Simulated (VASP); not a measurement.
**VASP 6.6.1 run: YHSe**

INCAR

```
ISIF = 2
LASPH = .TRUE.
PREC = Accurate
LCHARG = .FALSE.
LWAVE = .FALSE.
NSW = 0
IBRION = -1
NBANDS = 16
ISMEAR = -1
EDIFF = 1E-7
NELM = 120
LREAL = Auto
GGA = PE
SIGMA = 0.02
ENCUT = 520
```

KPOINTS

```
KPOINTS created by Atomic Simulation Environment
0
Gamma
12 12 6
0 0 0
```

POSCAR

```
Y  H  Se
 1.0000000000000000
     3.8389301558133062    0.0000000000000000    0.0000000000000000
    -1.9194650779066531    3.3246110382884764    0.0000000000000000
     0.0000000000000000    0.0000000000000000    3.7812028514999998
 Y   H   Se
   1   1   1
Cartesian
  0.0000000000000000  0.0000000000000000  0.0000000000000000
 -0.0000000000000000  2.2164073588589837  0.0000000000000000
  1.9194650779066527  1.1082036794294918  1.8906014257500003
```

The recommended PBE PAW datasets give the neutral cell 18 valence electrons.

Command

```
mpirun -np 1 vasp_std
```

OSZICAR

```
N       E                     dE             d eps       ncg     rms          rms(c)
DAV:   1     0.617772408326E+02    0.61777E+02   -0.90070E+03  2440   0.107E+03
DAV:   2    -0.154697224948E+02   -0.77247E+02   -0.74295E+02  3232   0.210E+02
DAV:   3    -0.187105261794E+02   -0.32408E+01   -0.32248E+01  3328   0.349E+01
DAV:   4    -0.187953488286E+02   -0.84823E-01   -0.84791E-01  3160   0.529E+00
DAV:   5    -0.187968843400E+02   -0.15355E-02   -0.15355E-02  3240   0.587E-01    0.294E+01
DAV:   6    -0.177922035005E+02    0.10047E+01   -0.12565E+00  2944   0.659E+00    0.210E+01
DAV:   7    -0.176866644634E+02    0.10554E+00   -0.12040E+00  3240   0.630E+00    0.504E+00
DAV:   8    -0.176493690559E+02    0.37295E-01   -0.33855E-01  2712   0.327E+00    0.361E-01
DAV:   9    -0.176455811817E+02    0.37879E-02   -0.20961E-02  2624   0.887E-01    0.241E-01
DAV:  10    -0.176455450387E+02    0.36143E-04   -0.14291E-03  3272   0.253E-01    0.242E-01
DAV:  11    -0.176455615983E+02   -0.16560E-04   -0.11405E-04  2960   0.844E-02    0.366E-02
DAV:  12    -0.176455454278E+02    0.16171E-04   -0.82274E-05  3032   0.501E-02    0.124E-02
DAV:  13    -0.176455455613E+02   -0.13347E-06   -0.44331E-06  3096   0.151E-02    0.680E-03
DAV:  14    -0.176455454310E+02    0.13030E-06   -0.54276E-07  3384   0.369E-03    0.356E-03
DAV:  15    -0.176455453218E+02    0.10920E-06   -0.71932E-08  2032   0.201E-03    0.426E-04
DAV:  16    -0.176455453336E+02   -0.11861E-07   -0.78200E-09  1344   0.639E-04
   1 F= -.17645545E+02 E0= -.17645545E+02  d E =-.614199E-12
```

Standard output (part)

```
POSCAR found type information on POSCAR Y H Se
 POSCAR found :  3 types and       3 ions
|     You have a (more or less) 'small supercell' and for smaller cells       |
|     it is recommended to use the reciprocal-space projection scheme!        |
|     The real-space optimization is not efficient for small cells and it     |
|     is also less accurate ...                                               |
|     Therefore, set LREAL=.FALSE. in the INCAR file.                         |
 LDA part: xc-table for (Slater+PW92), standard interpolation
 POSCAR, INCAR and KPOINTS ok, starting setup
 WAVECAR not read
 entering main loop
```

From OUTCAR

```
k-points           NKPTS =     76   k-points in BZ     NKDIM =     76   number of bands    NBANDS=     16

   NELECT =      18.0000    total number of electrons

   dimension x,y,z NGX =    30 NGY =   30 NGZ =   28
   dimension x,y,z NGXF=    60 NGYF=   60 NGZF=   56

  energy-cutoff  :      520.00
  volume of cell :       48.26
      direct lattice vectors                 reciprocal lattice vectors
     3.838930156  0.000000000  0.000000000     0.260489240  0.150393533  0.000000000
    -1.919465078  3.324611038  0.000000000     0.000000000  0.300787066  0.000000000
     0.000000000  0.000000000  3.781202851     0.000000000  0.000000000  0.264466108

 k-points in reciprocal lattice and weights: KPOINTS created by Atomic Simulation Env
   0.00000000  0.00000000  0.00000000       0.001
   0.08333333  0.00000000  0.00000000       0.007
   0.16666667  0.00000000  0.00000000       0.007
   0.25000000  0.00000000  0.00000000       0.007
   0.33333333  0.00000000  0.00000000       0.007
   0.41666667  0.00000000  0.00000000       0.007
   0.50000000  0.00000000  0.00000000       0.003
   0.08333333  0.08333333  0.00000000       0.007
   ...

 E-fermi :   4.6951

 k-point     1 :       0.0000    0.0000    0.0000
  band No.  band energies     occupation
      1     -37.7745      2.00000
      2     -17.7614      2.00000
      3     -17.6727      2.00000
      4     -17.6727      2.00000
      5      -9.1071      2.00000
      6       0.7834      2.00000
      7       2.4617      2.00000
      8       2.4617      2.00000
      9       2.7623      2.00000
     10       5.4624      0.00000
     11       8.2726      0.00000
     12       8.2726      0.00000
     13       8.3794      0.00000
     14       8.3794      0.00000
     15      11.5409      0.00000
     16      13.3304      0.00000

 k-point     2 :       0.0833    0.0000    0.0000
  band No.  band energies     occupation
      1     -37.7730      2.00000
      2     -17.7584      2.00000
      3     -17.6972      2.00000
      4     -17.6772      2.00000
      5      -9.0458      2.00000
      6       0.6453      2.00000
      7       2.3471      2.00000
      8       2.4807      2.00000
      9       2.6983      2.00000
     10       5.8698      0.00000
     11       7.9060      0.00000
     12       8.2710      0.00000
     13       8.3301      0.00000
     14       8.4836      0.00000
     15      11.8588      0.00000
     16      13.3530      0.00000

 k-point     3 :       0.1667    0.0000    0.0000
  band No.  band energies     occupation
      1     -37.7689      2.00000
      2     -17.7629      2.00000
      3     -17.7504      2.00000
      4     -17.6896      2.00000
      5      -8.8761      2.00000
      6       0.2333      2.00000
      7       2.2639      2.00000
      8       2.5279      2.00000
      9       2.5354      2.00000
     10       6.5737      0.00000
     11       7.4441      0.00000
     12       8.2014      0.00000
     13       8.3051      0.00000
     14       8.7302      0.00000
     15      12.1078      0.00000
     16      13.7828      0.00000

 ...

  Total        0.4917557      0.4917557      2.0278241      0.0000000      0.0000000     -0.0000000
  in kB       16.3259689     16.3259689     67.3224364      0.0000000      0.0000000     -0.0000000
  external PRESSURE =      33.3247914 kB  Pullay stress =       0.0000000 kB

 POSITION                                       TOTAL-FORCE (eV/Angst)
 -----------------------------------------------------------------------------------
      0.00000      0.00000      0.00000        -0.000000      0.000000      0.000000
      0.00000      2.21641      0.00000        -0.000000      0.000000      0.000000
      1.91947      1.10820      1.89060         0.000000      0.000000      0.000000
 -----------------------------------------------------------------------------------
    total drift:                               -0.000000      0.000000     -0.000000

  FREE ENERGIE OF THE ION-ELECTRON SYSTEM (eV)
  ---------------------------------------------------
  free  energy   TOTEN  =       -17.6455453336 eV

  energy  without entropy=      -17.6455453336  energy(sigma->0) =      -17.64554533
```

It converged. Results: gap between bands v and c on the k mesh 1.19 eV; least direct gap on the k mesh 1.81 eV; pressure 3.3 GPa. Band v is the last that the valence electrons fill when counted band by band, and c is the next.

On sound settings PBE gives a gap of 1.19 eV on its mesh and a pressure of 3.3 GPa for the intended cell.

The run took about 1.7 min on one core of a shared host (Intel Xeon Platinum 8488C) and held 0.18 GiB at most.
